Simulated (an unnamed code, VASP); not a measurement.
## MgBr2: VASP beside the unnamed code

Wanted: the spread between two codes on one cell, functional and k mesh.

Program: the unnamed code. Level of theory: plane waves, with VASP 6.6.1 beside it; single point at PBEsol, single point at PBE and single point at r2SCAN. Results are calculated unless marked as measured.

## Step 1: Starting point

The cell holds 3 atoms: 2 Br and 1 Mg. Its edges and angles: a = 3.810 Å, b = 3.810 Å, c = 8.130 Å, α = 90.0°, β = 90.0°, γ = 120.0°. It derives from MgBr2. As first built, before any earlier steps moved the atoms: kind sheets cut from a layered crystal; sheets 1. Vacuum lies along c.

Structure file:

```cif
data_structure
_symmetry_space_group_name_H-M 'P 1'
_symmetry_Int_Tables_number 1
_cell_length_a 3.8100
_cell_length_b 3.8100
_cell_length_c 8.1300
_cell_angle_alpha 90.000
_cell_angle_beta 90.000
_cell_angle_gamma 120.000
_cell_volume 102.20
loop_
_atom_site_label
_atom_site_type_symbol
_atom_site_fract_x
_atom_site_fract_y
_atom_site_fract_z
_atom_site_occupancy
Br1 Br 0.33333 0.66667 0.69250 1
Br2 Br 0.66667 0.33333 0.30750 1
Mg3 Mg 0.00000 0.00000 0.50000 1
```

## Step 2: unnamed code: single point, PBEsol

The unnamed code runs on its default PAW (the set named soft_2) files.

A single point gives forces, pressure and levels at one fixed geometry, so differences don't come from the geometry; what else differs is listed under the comparison.

Input file input.yaml:

```yaml
crystal:
  lattice:
    - [3.81, 0.0, 0.0]
    - [-1.905, 3.299556788, 0.0]
    - [0.0, 0.0, 8.1300000039]
  atoms:
    - { symbol: Br, position: [0.333333333, 0.666666667, 0.6924969251] }
    - { symbol: Br, position: [0.666666667, 0.333333333, 0.3075030749] }
    - { symbol: Mg, position: [0.0, 0.0, 0.5] }
hamiltonian:
  xc: pbesol
  pseudopotentials: { kind: paw }
kpoints:
  mp_grid: { grid: [9, 9, 1] }
scf:
  occupations: { method: gaussian, width: 0.05 }
  n_extra_bands: 4
efield:
  axis: 3
  dipole_correction: true
  ramp_width: 0.04
output:
  forces: true
  eigenvalues: true
```

Started as:

```
$ dft run input.yaml --threads 2 --pin off --max-ram 4608MiB --backend cpu --events-out ev --progress --plain --runs-dir out
```

Numbers of over 12 decimals in the logs are rounded to 6 here.

What it wrote:

```text
scf.n_extra_bands = 4 over 12 filled bands (N_el = 24.0): the run solves 16 bands
Engine: dft, x86_64-unknown-linux-gnu
Pseudopotentials: kind: paw
Pseudopotential: Br, paw, valence charge 7, recommended cutoff 420 eV (normal), Br.paw
Pseudopotential: Mg, paw, valence charge 10, recommended cutoff 420 eV (normal), Mg.paw
Functional definition: PBEsol
  exchange = pbesol_x
  correlation = pbesol_c
Crystal: 3 atoms, lattice volume = 102.205 Å³
Basis set: ecut = 420 eV, 1983 PW (Γ), exchange–correlation on 54×54×120 points (8 copies of the dense FFT grid, shifted against one another)
Bands: 16, of which v1, the nominal top of the filled ones, is band 12 counted from 1 (11 counted from 0)
Symmetry: 6 space group operations
k-points: 12 of 81 (time reversal used)
Non-local potential: Br, projectors of the file, l = 0: 2, l = 1: 2, l = 2: 2
Non-local potential: Mg, projectors of the file, l = 0: 3, l = 1: 2, l = 2: 1
PAW form: soft (Blöchl's): semilocal exchange-correlation on the pseudo side does not see the compensation charge
PAW frozen core: Br, regenerated for the run's functional, and the local potential with it (the file was generated under x = pbe(κ = 0.804, μ = 0.219515), c = pbe(β = 0.066725))
PAW frozen core: Mg, regenerated for the run's functional, and the local potential with it (the file was generated under x = pbe(κ = 0.804, μ = 0.219515), c = pbe(β = 0.066725))
PAW one-centre angular grid: Br, 110 points (default); XC on 64 Gauss nodes
PAW one-centre angular grid: Mg, 110 points (default); XC on 64 Gauss nodes
Initial density: superposition of atomic densities (neutral atoms: chi_scale 0, normalization atom), corrected by the library's trained network
Initial wavefunctions: pseudopotential atomic-orbital guess
Functional: x = pbesol(κ = 0.804, μ = 0.123457), c = pbesol(β = 0.046)
SCF iter   1: F=—  HF=-7389.485292 eV  |F-HF|=—  |Δ(HF+E_count)|=         —  Δρ=1.86e-3  dr2=4.65e-3  ethr=1.77e-3  p=0.000 e·Å  D=4.69e-14 V/Å  ΔV_dip=-0.00 eV  dr2_dipole=3.46e-10  V_vac-E_F(+/−)=4.69/4.83 eV  ⟨swp⟩=7.8  Hψ=1161  notcnv=0
efield: sawtooth ramp at fractional position 0.9800 (placed from the atoms, in the widest stretch of the axis that holds none; the zero of the levels goes with the place), width 0.0400; the density the first Hamiltonian is built on has a dipole p = 0.000 e·Å; the dipole correction subtracts the counter field D = 4.69e-14 V/Å, which shifts the + side's vacuum level by -0.00 eV against the − side's; the planar-averaged density in the ramp window peaks in size at 2.8e-2 e/Å³
preconditioner: auto → Resta (q_TF=auto, 2.143 Å⁻¹)  ε∞=2.6  [insulator: Δε(μ)=4.383 eV  Ē_g=11.594 eV  σ=0.050 eV  W_gap=1.00  n_scr=22 (ndim 8)  ℏωp=14.7 eV  f_vac=0.247  D(μ)=0.00/eV (n_scr^D=0)  ε∞_Penn≈2.6]
SCF iter   2: F=—  HF=-7389.484151 eV  |F-HF|=—  |Δ(HF+E_count)|=   1.14e-3  Δρ=9.62e-4  dr2=1.16e-3  ethr=1.94e-5  p=-0.000 e·Å  D=-6.79e-6 V/Å  ΔV_dip=0.00 eV  dr2_dipole=5.06e-10  V_vac-E_F(+/−)=4.69/4.83 eV  ⟨swp⟩=2.2  Hψ=399  notcnv=0
SCF iter   3: F=—  HF=-7389.484111 eV  |F-HF|=—  |Δ(HF+E_count)|=   4.07e-5  Δρ=2.21e-4  dr2=3.78e-5  ethr=4.82e-6  p=0.000 e·Å  D=2.01e-5 V/Å  ΔV_dip=-0.00 eV  dr2_dipole=2.72e-9  V_vac-E_F(+/−)=4.70/4.83 eV  ⟨swp⟩=3.0  Hψ=334  notcnv=0
SCF iter   4: F=—  HF=-7389.484118 eV  |F-HF|=—  |Δ(HF+E_count)|=   7.75e-6  Δρ=6.31e-5  dr2=5.92e-6  ethr=1.58e-7  p=-0.000 e·Å  D=-1.25e-5 V/Å  ΔV_dip=0.00 eV  dr2_dipole=1.16e-9  V_vac-E_F(+/−)=4.69/4.83 eV  ⟨swp⟩=2.0  Hψ=286  notcnv=0
SCF iter   5: F=—  HF=-7389.484122 eV  |F-HF|=—  |Δ(HF+E_count)|=   3.19e-6  Δρ=3.06e-5  dr2=1.18e-6  ethr=2.47e-8  p=0.000 e·Å  D=1.53e-5 V/Å  ΔV_dip=-0.00 eV  dr2_dipole=1.61e-9  V_vac-E_F(+/−)=4.69/4.83 eV  ⟨swp⟩=2.4  Hψ=290  notcnv=0
SCF iter   6: F=-7389.484122 eV  HF=-7389.484122 eV  |F-HF|=2.41e-8  |Δ(HF+E_count)|=   7.75e-7  Δρ=7.16e-6  dr2=9.11e-8  ethr=4.17e-10  p=-0.000 e·Å  D=-2.53e-5 V/Å  ΔV_dip=0.00 eV  dr2_dipole=4.38e-9  V_vac-E_F(+/−)=4.69/4.83 eV  ⟨swp⟩=4.6  Hψ=960  notcnv=0
WARN: efield: at this solve's end the planar-averaged density reaches 2.78e-2 e/Å³ inside the ramp window [0.8570, 0.1430] (bound 1e-5 e/Å³); the window's nearer edge stands 1.34 Å from this solve's nearest atom along the axis. Its work functions, free energy, forces, stress, dipole, levels and responses can be off, and this figure does not tell by how much. The cell may have no vacuum along `efield.axis`. A short vacuum, a low `basis.ecutwfc` or `basis.ecutrho_ratio` and negative occupations (`scf.occupations.method`) can put density there. See the manual's quickstart, § The vacuum guard
SCF 1 converged in 6 iterations: F = -7389.484122 eV  dr2 = 9.11e-8
  greatest PAW one-centre occupation: 1.000 electrons in one spin orbital (limit 2), on the Mg atom at site 2 (counted from 0), in its partial waves of l = 0
SCF converged after 6 iterations
Free energy (F): -7389.484122 eV
Harris-Foulkes:  -7389.484122 eV  (|F-HF|=2.41e-8)
Internal energy: -7389.484122 eV  (E = F + TS)
E sigma→0 (E₀):  -7389.484122 eV
Fermi energy:    2.602558 eV
Dipole field:    D = 0.000099 V/Å  (p = 0.000056 e·Å, saw-weighted, corrected)
Work function:   Φ+ = 4.6906 eV (in doubt: plateau slope 3.6e0 eV/Å)   Φ− = 4.8274 eV (in doubt: plateau slope 2.4e0 eV/Å)
Levels:          The Fermi level and band energies are counted from a zero that moves with the ramp; work functions are not
Vacuum region:   at the solve's end the planar-averaged density reaches 2.78e-2 e/Å³ inside the ramp window [0.8570, 0.1430] (bound 1e-5 e/Å³)
--- Per-component energies (eV) ---
  E_band       = -453.359534
  E_kinetic    = 343.201823
  E_local      = -3135.707122  (includes V_loc(G=0)·N_el)
  E_nonlocal   = 237.222356
  E_hartree    = 1199.274052
  E_xc         = -552.207077
  E_vxc        = -245.450439  (∫ρ·V_xc dr)
  E_paw        = -4687.469151  (= ΣΔE_a)
  E_vpaw       = -51.170943  (= ΣTr[D̂ρ^β])
  E_aug_tail   = -0.000007  (compensation charges beyond the density's cutoff)
  E_efield     = 0.000000  (sawtooth field / dipole correction)
  E_vefield    = 0.000000  (∫n·V_field dr)
  E_ewald      = -794.042399
  E_core_change = 0.243403  (= ΣΔE_core)
  E_smearing   = -0.000000  (= −TS)
  E_closure    = -0.000000  (closes the sum)
  Σ components = -7389.484122   (vs F -7389.484122, Δ=0.00e0)
--- Forces (eV/Å), atoms counted from 1 ---
  atom   1  Br     0.00000000     0.00000000    -0.33738735
  atom   2  Br     0.00000000    -0.00000000     0.33725256
  atom   3  Mg     0.00000000    -0.00000000     0.00009138
  max |Σ_I F_I| component: 4.34e-5 eV/Å
--- Band table (eV; the first three rows and the last of 12) ---
  k-point 0: bands = [... 8 lower, 0.1248, 0.1248, 0.4016, 0.4016, 4.8031, 6.3675, 8.3017, 9.3755]
  k-point 1: bands = [... 8 lower, -0.0844, 0.0080, 0.0117, 0.3559, 5.2631, 6.8852, 8.1158, 9.3064]
  k-point 2: bands = [... 8 lower, -0.7277, -0.2434, -0.1035, 0.2195, 6.0633, 7.1206, 8.2317, 8.7763]
  k-point 11: bands = [... 8 lower, -1.9671, -1.4354, -0.4007, -0.4006, 6.4386, 8.2946, 8.2946, 9.7588]
```

Run time: 1 s. Hardware: 2 threads of Intel Xeon at 2.60GHz (Ice Lake), shared host; peak memory 0.39 GiB; 1.8 s of CPU time.

In the SCF lines HF is the Harris–Foulkes energy and dr2 the Hartree energy of the density residual, in eV; the loop may stop once dr2 is under the threshold and the program's other checks hold. Hψ counts applications of the Hamiltonian.

## Step 3: VASP: single point, PBEsol

The same cell, functional, mesh and smearing now go to VASP, with its own data sets and cutoff.

Lines of VASP's logs that name or quote its potential files are left out.

Input file INCAR:

```
SYSTEM = MgBr2
PREC = Normal
ENCUT = 350
EDIFF = 1E-06
NELM = 120
ISMEAR = 0
SIGMA = 0.05
LREAL = .FALSE.
ALGO = Normal
GGA = PS
NBANDS = 14
LORBIT = 11
LWAVE = .FALSE.
LCHARG = .FALSE.
KPAR = 4
IDIPOL = 3
LDIPOL = .TRUE.
DIPOL = 0.5 0.5 0.5
LVHAR = .TRUE.
LVACPOTAV = .TRUE.
```

Input file POSCAR:

```
MgBr2
1.0
    3.8100000000      0.0000000000      0.0000000000
   -1.9050000000      3.2995567880      0.0000000000
    0.0000000000      0.0000000000      8.1300000039
Br Mg
2 1
Direct
    0.3333333330      0.6666666670      0.6924969251
    0.6666666670      0.3333333330      0.3075030749
    0.0000000000      0.0000000000      0.5000000000
```

Input file KPOINTS:

```
Automatic mesh
0
Gamma
9 9 1
0 0 0
```

Potentials, in the order of the species: Br and Mg (PBE family, release 64).

Started as:

```
$ mpirun -np 4 vasp_std
```

What it wrote:

```text
[banner, memory and clock lines left out]
running    4 mpi-ranks, on    1 nodes
 distrk:  each k-point on    1 cores,    4 groups
 distr:  one band on    1 cores,    1 groups

 POSCAR found type information on POSCAR BrMg
 POSCAR found :  2 types and       3 ions
|                                                                             |
|               ----> ADVICE to this user running VASP <----                  |
|                                                                             |
|     You enforced a specific xc type in the INCAR file but a different       |
|     [... a line on the potential file left out ...]
|     I HOPE YOU KNOW WHAT YOU ARE DOING!                                     |
|                                                                             |

 LDA part: xc-table for (Slater+PW92), standard interpolation
 POSCAR, INCAR and KPOINTS ok, starting setup
 FFT: planning ... GRIDC
 FFT: planning ... GRID_SOFT
 FFT: planning ... GRID
 WAVECAR not read
 entering main loop
       N       E                     dE             d eps       ncg     rms          rms(c)
DAV:   1     0.781005386873E+02    0.78101E+02   -0.49336E+03   336   0.667E+02
DAV:   2    -0.361949505680E+01   -0.81720E+02   -0.76403E+02   516   0.144E+02
DAV:   3    -0.100721595506E+02   -0.64527E+01   -0.64160E+01   420   0.457E+01
DAV:   4    -0.101437420409E+02   -0.71582E-01   -0.71558E-01   414   0.593E+00
DAV:   5    -0.101446098034E+02   -0.86776E-03   -0.86771E-03   450   0.655E-01    0.393E+00
DAV:   6    -0.994810247651E+01    0.19651E+00   -0.21917E-01   342   0.251E+00    0.239E+00
DAV:   7    -0.991443548089E+01    0.33667E-01   -0.12090E-01   396   0.185E+00    0.788E-01
DAV:   8    -0.991271070759E+01    0.17248E-02   -0.74168E-03   408   0.539E-01    0.566E-02
DAV:   9    -0.991270193983E+01    0.87678E-05   -0.43231E-04   450   0.154E-01    0.559E-02
DAV:  10    -0.991270849517E+01   -0.65553E-05   -0.30394E-05   408   0.354E-02    0.291E-02
DAV:  11    -0.991271494348E+01   -0.64483E-05   -0.74050E-06   384   0.191E-02    0.555E-03
DAV:  12    -0.991271574444E+01   -0.80096E-06   -0.20407E-06   410   0.956E-03
|                                                                             |
|           W    W    AA    RRRRR   N    N  II  N    N   GGGG   !!!           |
|           W    W   A  A   R    R  NN   N  II  NN   N  G    G  !!!           |
|           W    W  A    A  R    R  N N  N  II  N N  N  G       !!!           |
|           W WW W  AAAAAA  RRRRR   N  N N  II  N  N N  G  GGG   !            |
|           WW  WW  A    A  R   R   N   NN  II  N   NN  G    G                |
|           W    W  A    A  R    R  N    N  II  N    N   GGGG   !!!           |
|                                                                             |
|     The minimum charge density times volume of the cell along the axis      |
|     of the dipole correction is larger 1E-1, which could mean that your     |
|     workfunction is not accurate as there is no field free region in        |
|     your cell. Please consider either increasing the size of your cell      |
|     along the dipole correction (vacuum dimension) or perhaps               |
|     increasing the precision of your calculation.                           |
|                                                                             |

|                                                                             |
|           W    W    AA    RRRRR   N    N  II  N    N   GGGG   !!!           |
|           W    W   A  A   R    R  NN   N  II  NN   N  G    G  !!!           |
|           W    W  A    A  R    R  N N  N  II  N N  N  G       !!!           |
|           W WW W  AAAAAA  RRRRR   N  N N  II  N  N N  G  GGG   !            |
|           WW  WW  A    A  R   R   N   NN  II  N   NN  G    G                |
|           W    W  A    A  R    R  N    N  II  N    N   GGGG   !!!           |
|                                                                             |
|     Did not find any points to average over, which means that no vacuum     |
|     field-free region was found. Please increase the size of  your cell     |
|     in the dimension of the dipole correction to obtain accurate            |
|     workfunction values.                                                    |
|                                                                             |

   1 F= -.99127157E+01 E0= -.99127157E+01  d E =-.100365E-13
|                                                                             |
|           W    W    AA    RRRRR   N    N  II  N    N   GGGG   !!!           |
|           W    W   A  A   R    R  NN   N  II  NN   N  G    G  !!!           |
|           W    W  A    A  R    R  N N  N  II  N N  N  G       !!!           |
|           W WW W  AAAAAA  RRRRR   N  N N  II  N  N N  G  GGG   !            |
|           WW  WW  A    A  R   R   N   NN  II  N   NN  G    G                |
|           W    W  A    A  R    R  N    N  II  N    N   GGGG   !!!           |
|                                                                             |
|     The minimum charge density times volume of the cell along the axis      |
|     of the dipole correction is larger 1E-1, which could mean that your     |
|     workfunction is not accurate as there is no field free region in        |
|     your cell. Please consider either increasing the size of your cell      |
|     along the dipole correction (vacuum dimension) or perhaps               |
|     increasing the precision of your calculation.                           |
|                                                                             |

|                                                                             |
|           W    W    AA    RRRRR   N    N  II  N    N   GGGG   !!!           |
|           W    W   A  A   R    R  NN   N  II  NN   N  G    G  !!!           |
|           W    W  A    A  R    R  N N  N  II  N N  N  G       !!!           |
|           W WW W  AAAAAA  RRRRR   N  N N  II  N  N N  G  GGG   !            |
|           WW  WW  A    A  R   R   N   NN  II  N   NN  G    G                |
|           W    W  A    A  R    R  N    N  II  N    N   GGGG   !!!           |
|                                                                             |
|     Did not find any points to average over, which means that no vacuum     |
|     field-free region was found. Please increase the size of  your cell     |
|     in the dimension of the dipole correction to obtain accurate            |
|     workfunction values.                                                    |
|                                                                             |
```

Parts of OUTCAR (step 3):

```text
ion  position               nearest neighbor table
   1  0.333  0.667  0.692-   3 2.70   3 2.70   3 2.70
   2  0.667  0.333  0.308-   3 2.70   3 2.70   3 2.70
   3  0.000  0.000  0.500-   1 2.70   2 2.70   1 2.70   2 2.70   2 2.70   1 2.70

  LATTYP: Found a hexagonal cell.
 ALAT       =     3.8100000000
 C/A-ratio  =     2.1338582687

 Subroutine GETGRP returns: Found 12 space group operations
 (whereof 12 operations were pure point group operations)

The static configuration has the point symmetry D_3d.

 Found     12 irreducible k-points:

   k-points           NKPTS =     12   k-points in BZ     NKDIM =     12   number of bands    NBANDS=     14

   dimension x,y,z NGX =    18 NGY =   18 NGZ =   40
   dimension x,y,z NGXF=    36 NGYF=   36 NGZF=   80

   ENCUT  =  350.0 eV  25.72 Ry    5.07 a.u.   5.81  5.81 12.40*2*pi/ulx,y,z

   NELECT =      16.0000    total number of electrons

 k-points in reciprocal lattice and weights: Automatic mesh
   0.00000000  0.00000000  0.00000000       0.012
   0.11111111  0.00000000  0.00000000       0.074
   0.22222222  0.00000000  0.00000000       0.074
   0.33333333  0.00000000  0.00000000       0.074
   0.44444444  0.00000000  0.00000000       0.074
   0.11111111  0.11111111  0.00000000       0.074
   0.22222222  0.11111111  0.00000000       0.148
   0.33333333  0.11111111  0.00000000       0.148
   0.44444444  0.11111111  0.00000000       0.074
   0.22222222  0.22222222  0.00000000       0.074
   0.33333333  0.22222222  0.00000000       0.148
   0.33333333  0.33333333  0.00000000       0.025

 dipolmoment           0.000000      0.000000     -0.000000 electrons x Angstroem

 average (electrostatic) potential at core
       1 -65.3357       2 -65.3357       3 -41.3613

 E-fermi :  -1.2756

 k-point     1 :       0.0000    0.0000    0.0000
  band No.  band energies     occupation
    ...
      4      -2.1268      2.00000
      5      -1.8028      2.00000
      6      -1.8027      2.00000
      7      -1.5254      2.00000
      8      -1.5254      2.00000
      9       2.8711      0.00000
     10       4.4331      0.00000
     11       6.3677      0.00000
     12       7.4313      0.00000
     13       7.4313      0.00000
    ...

 k-point     2 :       0.1111    0.0000    0.0000
  band No.  band energies     occupation
    ...
      4      -2.3619      2.00000
      5      -2.0122      2.00000
      6      -1.9199      2.00000
      7      -1.9160      2.00000
      8      -1.5711      2.00000
      9       3.3315      0.00000
     10       4.9508      0.00000
     11       6.1805      0.00000
     12       7.3671      0.00000
     13       7.6351      0.00000
    ...

 k-point     3 :       0.2222    0.0000    0.0000
  band No.  band energies     occupation
    ...
      4      -3.2233      2.00000
      5      -2.6563      2.00000
      6      -2.1721      2.00000
      7      -2.0312      2.00000
      8      -1.7077      2.00000
      9       4.1314      0.00000
     10       5.1846      0.00000
     11       6.2977      0.00000
     12       6.8392      0.00000
     13       7.5914      0.00000
    ...

  Total       -0.4041809     -0.4041809     -1.1163773      0.0000000      0.0000000     -0.0000000
  in kB       -6.3360008     -6.3360008    -17.5005001      0.0000000      0.0000000     -0.0000000
  external PRESSURE =     -10.0575006 kB  Pullay stress =       0.0000000 kB

  energy-cutoff  :      350.00
  volume of cell :      102.20
      direct lattice vectors                 reciprocal lattice vectors
     3.810000000  0.000000000  0.000000000     0.262467192  0.151535504  0.000000000
    -1.905000000  3.299556788  0.000000000     0.000000000  0.303071007  0.000000000
     0.000000000  0.000000000  8.130000004     0.000000000  0.000000000  0.123001230

 POSITION                                       TOTAL-FORCE (eV/Angst)
 -----------------------------------------------------------------------------------
     -0.00000      2.19970      5.63000         0.000000      0.000000     -0.347049
      1.90500      1.09985      2.50000        -0.000000     -0.000000      0.347049
      0.00000      0.00000      4.06500         0.000000      0.000000      0.000000
 -----------------------------------------------------------------------------------
    total drift:                               -0.000000      0.000000     -0.000000

  FREE ENERGIE OF THE ION-ELECTRON SYSTEM (eV)
  ---------------------------------------------------
  free  energy   TOTEN  =        -9.9127157444 eV

  energy  without entropy=       -9.9127157444  energy(sigma->0) =       -9.91271574

 total charge
# of ion       s       p       d       tot
------------------------------------------
    1        1.602   3.262   0.011   4.874
    2        1.602   3.262   0.011   4.874
    3        0.132   0.116   0.034   0.281
--------------------------------------------------
tot          3.335   6.640   0.056  10.030

[... 3 further parts left out ...]
```

[end of part 1 of 2]

[Lines on the potential files, build, host, timing and source positions are cut from VASP's logs without a mark.]

[Logs are printed without paths, hosts, clocks, repeated set-up lines and the standing remarks that a program may print on its own settings, such as how far it seeks lower states.]

[Hosts, paths, dates, database ids (printed as entryN), source tags and the programs' standing remarks are cut or masked in the printed files.]
